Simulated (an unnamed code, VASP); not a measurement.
# Tl in two plane-wave programs

One calculation is typed for both programs; each brings its own data sets and cutoff. How far apart do they land?

Calculated with the unnamed code; plane waves, with VASP 6.6.1 beside it; single point at PBE.

**1. Starting point**

Symmetry: P6_3/mmc, No. 194, hexagonal system. The conventional cell has a = 3.509 Å, b = 3.509 Å, c = 11.266 Å, α = 90.00°, β = 90.00°, γ = 120.00°. Nearest to Tl lie 12 Tl at 3.47 to 3.51 Å. Nearest to Tl lie 12 Tl at 3.47 to 3.51 Å.

As a file:

```
Tl
1.0
     3.50864    0.00000    0.00000
    -1.75432    3.03857    0.00000
     0.00000    0.00000   11.26560
Tl
4
Cartesian
  1.7543 1.0129 8.4492
  0.0000 0.0000 5.6328
  0.0000 2.0257 2.8164
  0.0000 0.0000 0.0000
```

**2. VASP: single point, PBE**

With cell and atoms fixed, the geometry can't cause a difference; cores, projectors, grids and the points listed under the comparison can.

Lines of VASP's logs that name or quote its potential files are left out.

File INCAR:

```
SYSTEM = Tl
PREC = Accurate
ENCUT = 400
EDIFF = 1E-06
NELM = 100
ISMEAR = -1
SIGMA = 0.05
LREAL = .FALSE.
ALGO = Normal
GGA = PE
NBANDS = 32
LORBIT = 11
LWAVE = .FALSE.
LCHARG = .TRUE.
ISIF = 2
LELF = .TRUE.
LVHAR = .TRUE.
```

File POSCAR:

```
Tl
1.0
    3.5086375776      0.0000000000      0.0000000000
   -1.7543187888      3.0385692748      0.0000000000
    0.0000000000      0.0000000000     11.2656046300
Tl
4
Direct
    0.6666666667      0.3333333333      0.7500000000
    0.0000000000      0.0000000000      0.5000000000
    0.3333333333      0.6666666667      0.2500000000
    0.0000000000      0.0000000000      0.0000000000
```

File KPOINTS:

```
Automatic mesh
0
Gamma
9 9 3
0 0 0
```

PAW data sets: Tl_d (PBE family, release 64).

Run with:

```bash
> mpirun -np 2 vasp_std
```

Numbers of over 12 decimals in the logs are rounded to 6 here.

The program printed:

```text
[banner, memory and clock lines left out]
running    2 mpi-ranks, on    1 nodes
 distrk:  each k-point on    2 cores,    1 groups
 distr:  one band on    1 cores,    2 groups

 POSCAR found type information on POSCAR Tl
 POSCAR found :  1 types and       4 ions
 LDA part: xc-table for (Slater+PW92), standard interpolation
 POSCAR, INCAR and KPOINTS ok, starting setup
 FFT: planning ... GRIDC
 FFT: planning ... GRID_SOFT
 FFT: planning ... GRID
 WAVECAR not read
 entering main loop
       N       E                     dE             d eps       ncg     rms          rms(c)
DAV:   1     0.248148066323E+03    0.24815E+03   -0.24421E+04  1576   0.123E+03
DAV:   2    -0.339084370141E+01   -0.25154E+03   -0.24803E+03  1728   0.294E+02
DAV:   3    -0.888813734428E+01   -0.54973E+01   -0.54253E+01  1736   0.377E+01
DAV:   4    -0.892557587721E+01   -0.37439E-01   -0.37433E-01  1728   0.340E+00
DAV:   5    -0.892620721311E+01   -0.63134E-03   -0.63133E-03  1736   0.428E-01    0.378E+00
DAV:   6    -0.884554331163E+01    0.80664E-01   -0.16316E-01  1688   0.254E+00    0.269E+00
DAV:   7    -0.883329632729E+01    0.12247E-01   -0.92234E-02  1656   0.188E+00    0.771E-01
DAV:   8    -0.883140146652E+01    0.18949E-02   -0.10995E-02  1616   0.644E-01    0.474E-02
DAV:   9    -0.883141930601E+01   -0.17839E-04   -0.73208E-05  1848   0.600E-02    0.175E-02
DAV:  10    -0.883143241084E+01   -0.13105E-04   -0.21746E-05  1664   0.351E-02    0.511E-03
DAV:  11    -0.883143328656E+01   -0.87572E-06   -0.27276E-06  1320   0.144E-02
   1 F= -.88314333E+01 E0= -.88194920E+01  d E =-.238825E-01
```

From OUTCAR (step 2):

```text
ion  position               nearest neighbor table
   1  0.667  0.333  0.750-   2 3.47   4 3.47   2 3.47   4 3.47   2 3.47   4 3.47
   2  0.000  0.000  0.500-   1 3.47   3 3.47   3 3.47   1 3.47   1 3.47   3 3.47
   3  0.333  0.667  0.250-   2 3.47   4 3.47   2 3.47   4 3.47   2 3.47   4 3.47
   4  0.000  0.000  0.000-   1 3.47   3 3.47   3 3.47   1 3.47   1 3.47   3 3.47

  LATTYP: Found a hexagonal cell.
 ALAT       =     3.5086375776
 C/A-ratio  =     3.2108202631

 Subroutine GETGRP returns: Found 24 space group operations
 (whereof 12 operations were pure point group operations)

The static configuration has the point symmetry D_3d.
 The point group associated with its full space group is D_6h.

 Found     24 irreducible k-points:

   k-points           NKPTS =     24   k-points in BZ     NKDIM =     24   number of bands    NBANDS=     32

   dimension x,y,z NGX =    24 NGY =   24 NGZ =   80
   dimension x,y,z NGXF=    48 NGYF=   48 NGZF=  160

   ENCUT  =  400.0 eV  29.40 Ry    5.42 a.u.   5.72  5.72 18.37*2*pi/ulx,y,z

   NELECT =      52.0000    total number of electrons

 k-points in reciprocal lattice and weights: Automatic mesh
   0.00000000  0.00000000  0.00000000       0.004
   0.11111111 -0.00000000  0.00000000       0.025
   0.22222222  0.00000000  0.00000000       0.025
   0.33333333  0.00000000  0.00000000       0.025
   0.44444444  0.00000000  0.00000000       0.025
   0.11111111  0.11111111  0.00000000       0.025
   0.22222222  0.11111111  0.00000000       0.049
   0.33333333  0.11111111  0.00000000       0.049
   0.44444444  0.11111111  0.00000000       0.025
[...]
0.33333333  0.22222222  0.33333333       0.099
   0.33333333  0.33333333  0.33333333       0.016

 average (electrostatic) potential at core
       1 -83.5214       2 -83.5470       3 -83.5214       4 -83.5470

 E-fermi :   6.0377

 k-point     1 :       0.0000    0.0000    0.0000
  band No.  band energies     occupation
    ...
     21      -3.6467      2.00000
     22      -2.3035      2.00000
     23      -2.2816      2.00000
     24       0.8986      2.00000
     25       3.4181      2.00000
     26       9.2022      0.00000
     27       9.2163      0.00000
     28      13.7742      0.00000
     29      13.7742      0.00000
     30      14.6961      0.00000
    ...

 k-point     2 :       0.1111   -0.0000    0.0000
  band No.  band energies     occupation
    ...
     21      -3.4227      2.00000
     22      -2.0768      2.00000
     23      -2.0539      2.00000
     24       1.0447      2.00000
     25       3.7019      2.00000
     26       9.3062      0.00000
     27       9.3259      0.00000
     28      11.6288      0.00000
     29      12.7781      0.00000
     30      12.7905      0.00000
    ...

 k-point     3 :       0.2222    0.0000    0.0000
  band No.  band energies     occupation
    ...
     21      -2.7360      2.00000
     22      -1.4029      2.00000
     23      -1.3787      2.00000
     24       1.4855      2.00000
     25       4.5055      2.00000
     26       8.3847      0.00000
     27       8.9252      0.00000
     28       9.1233      0.00000
     29      10.6505      0.00000
     30      10.6704      0.00000
    ...

  Total        0.8039980      0.8039980      0.7829414      0.0000000      0.0000000      0.0000000
  in kB       10.7251500     10.7251500     10.4442606      0.0000000      0.0000000      0.0000000
  external PRESSURE =      10.6315202 kB  Pullay stress =       0.0000000 kB

  energy-cutoff  :      400.00
  volume of cell :      120.11
      direct lattice vectors                 reciprocal lattice vectors
     3.508637578  0.000000000  0.000000000     0.285010913  0.164551127  0.000000000
    -1.754318789  3.038569275  0.000000000     0.000000000  0.329102255  0.000000000
     0.000000000  0.000000000 11.265604630     0.000000000  0.000000000  0.088765764

 POSITION                                       TOTAL-FORCE (eV/Angst)
 -----------------------------------------------------------------------------------
      1.75432      1.01286      8.44920        -0.000000     -0.000000     -0.000000
      0.00000      0.00000      5.63280         0.000000      0.000000     -0.000000
     -0.00000      2.02571      2.81640        -0.000000      0.000000      0.000000
      0.00000      0.00000      0.00000         0.000000      0.000000     -0.000000
 -----------------------------------------------------------------------------------
    total drift:                               -0.000000      0.000000     -0.000000

  FREE ENERGIE OF THE ION-ELECTRON SYSTEM (eV)
  ---------------------------------------------------
  free  energy   TOTEN  =        -8.8314332866 eV

  energy  without entropy=       -8.8075507551  energy(sigma->0) =       -8.81949202

 total charge
# of ion       s       p       d       tot
------------------------------------------
    1        1.179   0.378   9.638  11.195
    2        1.187   0.372   9.638  11.197
    3        1.179   0.378   9.638  11.195
    4        1.187   0.372   9.638  11.197
--------------------------------------------------
tot          4.732   1.500  38.551  44.784

[... 3 further parts left out ...]
```

The run ends at a pressure of 1.06 GPa.

**3. The unnamed code: single point, PBE**

The unnamed code runs on its default PAW (the set named soft_2) files.

The same cell, functional, mesh and smearing now go to the unnamed code, which takes its cutoff from its data sets.

File input.yaml:

```yaml
crystal:
  lattice:
    - [3.5086375776, 0.0, 0.0]
    - [-1.7543187888, 3.0385692748, 0.0]
    - [0.0, 0.0, 11.26560463]
  atoms:
    - { symbol: Tl, position: [0.6666666667, 0.3333333333, 0.75] }
    - { symbol: Tl, position: [0.0, 0.0, 0.5] }
    - { symbol: Tl, position: [0.3333333333, 0.6666666667, 0.25] }
    - { symbol: Tl, position: [0.0, 0.0, 0.0] }
hamiltonian:
  xc: pbe
  pseudopotentials: { kind: paw }
kpoints:
  mp_grid: { grid: [9, 9, 3] }
scf:
  occupations: { method: fermi_dirac, width: 0.05 }
  n_extra_bands: 5
output:
  forces: true
  stress: true
  eigenvalues: true
```

Run with:

```bash
> dft run input.yaml --threads 2 --pin off --max-ram 4608MiB --backend cpu --events-out ev --progress --plain --runs-dir out
```

The program printed:

```text
scf.n_extra_bands = 5 over 26 filled bands (N_el = 52.0): the run solves 31 bands
Engine: dft, aarch64-unknown-linux-gnu
Pseudopotentials: kind: paw
Pseudopotential: Tl, paw, valence charge 13, recommended cutoff 420 eV (normal), Tl.paw
Functional definition: PBE
  parameter kappa = 0.804
  parameter beta = 0.066725
  exchange = pbe_x(kappa = kappa, mu = beta*pi^2/3)
  correlation = pbe_c(beta = beta)
Crystal: 4 atoms, lattice volume = 120.105 Å³
Basis set: ecut = 420 eV, 2359 PW (Γ), exchange–correlation on 48×48×160 points (8 copies of the dense FFT grid, shifted against one another)
Bands: 31, of which v1, the nominal top of the filled ones, is band 26 counted from 1 (25 counted from 0)
Symmetry: 24 space group operations
Space group: P63/mmc (ITA 194), of the structure as read, at distance tolerance 4.9e-5 Å
k-points: 24 of 243
Non-local potential: Tl, projectors of the file, l = 0: 2, l = 1: 2, l = 2: 2, l = 3: 1
PAW form: soft (Blöchl's): semilocal exchange-correlation on the pseudo side does not see the compensation charge
PAW one-centre angular grid: Tl, 590 points (default); XC on 64 Gauss nodes
Initial density: superposition of atomic densities (neutral atoms: chi_scale 0, normalization atom), corrected by the library's trained network
Initial wavefunctions: pseudopotential atomic-orbital guess
Functional: x = pbe(κ = 0.804, μ = 0.219515), c = pbe(β = 0.066725)
SCF iter   1: F=—  HF=-45776.537189 eV  |F-HF|=—  |Δ(HF+E_count)|=         —  Δρ=9.66e-4  dr2=2.78e-3  ethr=1.77e-3  ⟨swp⟩=6.5  Hψ=3194  notcnv=0
preconditioner: auto → Kerker (q_TF=auto, 2.373 Å⁻¹)  [metal: Δε(μ)=0.067 eV  Ē_g=12.496 eV  σ=0.050 eV  W_gap=0.31  n_scr=38 (ndim 8)  ℏωp=24.4 eV  f_vac=0.000  D(μ)=2.87/eV (n_scr^D=12)]
SCF iter   2: F=—  HF=-45776.533822 eV  |F-HF|=—  |Δ(HF+E_count)|=   3.37e-3  Δρ=6.56e-4  dr2=1.40e-3  ethr=5.35e-6  ⟨swp⟩=2.0  Hψ=1306  notcnv=0
SCF iter   3: F=—  HF=-45776.533608 eV  |F-HF|=—  |Δ(HF+E_count)|=   2.14e-4  Δρ=1.98e-4  dr2=1.08e-4  ethr=2.68e-6  ⟨swp⟩=2.0  Hψ=803  notcnv=0
SCF iter   4: F=—  HF=-45776.533589 eV  |F-HF|=—  |Δ(HF+E_count)|=   1.92e-5  Δρ=8.10e-5  dr2=5.00e-6  ethr=2.08e-7  ⟨swp⟩=2.9  Hψ=1332  notcnv=0
SCF iter   5: F=—  HF=-45776.533570 eV  |F-HF|=—  |Δ(HF+E_count)|=   1.90e-5  Δρ=1.53e-5  dr2=3.44e-7  ethr=9.61e-9  ⟨swp⟩=2.0  Hψ=1332  notcnv=0
SCF iter   6: F=-45776.533570 eV  HF=-45776.533570 eV  |F-HF|=2.36e-8  |Δ(HF+E_count)|=   1.35e-8  Δρ=6.75e-6  dr2=6.75e-8  ethr=1.92e-10  ⟨swp⟩=6.2  Hψ=2799  notcnv=0
SCF 1 converged in 6 iterations: F = -45776.533570 eV  dr2 = 6.75e-8
  greatest PAW one-centre occupation: 0.962 electrons in one spin orbital (limit 2), on the Tl atom at site 1 (counted from 0), in its partial waves of l = 2
SCF converged after 6 iterations
Free energy (F): -45776.533570 eV
Harris-Foulkes:  -45776.533570 eV  (|F-HF|=2.36e-8)
Internal energy: -45776.509766 eV  (E = F + TS)
E sigma→0 (E₀):  -45776.521668 eV
Entropy (-TS):   -0.023804 eV (-5.951 meV/atom)
Fermi energy:    9.697463 eV
--- Per-component energies (eV) ---
  E_band       = -0.697726
  E_kinetic    = 1333.869617
  E_local      = -3610.402859  (includes V_loc(G=0)·N_el)
  E_nonlocal   = 1268.517302
  E_hartree    = 1333.093450
  E_xc         = -922.647497
  E_vxc        = -568.175918  (∫ρ·V_xc dr)
  E_paw        = -40656.425421  (= ΣΔE_a)
  E_vpaw       = -1090.676803  (= ΣTr[D̂ρ^β])
  E_aug_tail   = 0.000135  (compensation charges beyond the density's cutoff)
  E_ewald      = -4522.514494
  E_smearing   = -0.023804  (= −TS)
  E_closure    = 0.000000  (closes the sum)
  Σ components = -45776.533570   (vs F -45776.533570, Δ=0.00e0)
--- Forces (eV/Å), atoms counted from 1 ---
  atom   1  Tl    -0.00000000    -0.00000000     0.00000000
  atom   2  Tl     0.00000000     0.00000000     0.00000000
  atom   3  Tl     0.00000000     0.00000000     0.00000000
  atom   4  Tl     0.00000000     0.00000000     0.00000000
  max |Σ_I F_I| component: 3.47e-18 eV/Å
--- Stress (GPa, compression-positive) ---
        1.176417      -0.000000       0.000000
        0.000000       1.176417       0.000000
        0.000000       0.000000       1.154943
  P = ⅓ Tr σ = 1.1693 GPa (11.693 kbar)
--- Band table (eV; the first three rows and the last of 24) ---
  k-point 0: bands = [... 22 lower, 1.3833, 4.5680, 7.0753, 12.8629, 12.8770, 17.4338, 17.4338, 18.3557, ... 1 higher]
  k-point 1: bands = [... 22 lower, 2.4295, 3.6963, 8.2386, 10.3767, 15.5877, 17.5519, 17.5519, 17.8844, ... 1 higher]
  k-point 2: bands = [... 22 lower, 1.6111, 4.7143, 7.3590, 12.9676, 12.9873, 15.2863, 16.4355, 16.4475, ... 1 higher]
  k-point 23: bands = [... 22 lower, 5.3580, 5.4426, 8.7456, 8.7456, 9.3541, 10.1512, 10.1512, 10.4058, ... 1 higher]
```

The job ended after 2 s (2 threads of Arm Neoverse V1, shared host; peak memory 0.38 GiB; 3.9 s of CPU time).

The run ends at a pressure of 1.17 GPa.

**4. Differences**

Known differences besides the potentials themselves: the cutoff is 420 eV in the unnamed code and 400 eV in VASP; VASP leaves aspherical gradient terms in its spheres out (LASPH is not set), the unnamed code keeps them. Total energies have different zeros and are not compared.

The two programs side by side:

```
      quantity  unnamed  VASP  difference
pressure (GPa)    1.17  1.06       +0.11
```

The unnamed code's pressure holds a Pulay correction of 0.04 GPa; VASP's holds none.

**5. Summary of results**

```
difference in pressure (single point, PBE) : 0.11 GPa
```

In words: The difference in pressure is 0.11 GPa (single point, PBE), within the 1 GPa picked in this series as the mark of a large difference. Such differences can come from data sets, numerical settings and the points named under the comparisons, not from the functional's error against experiment.

[Lines on the potential files, build, host, timing and source positions are cut from VASP's logs without a mark.]

[Logs are printed without paths, hosts, clocks, repeated set-up lines and the standing remarks that a program may print on its own settings, such as how far it seeks lower states.]

[Hosts, paths, dates, database ids (printed as entryN), source tags and the programs' standing remarks are cut or masked in the printed files.]
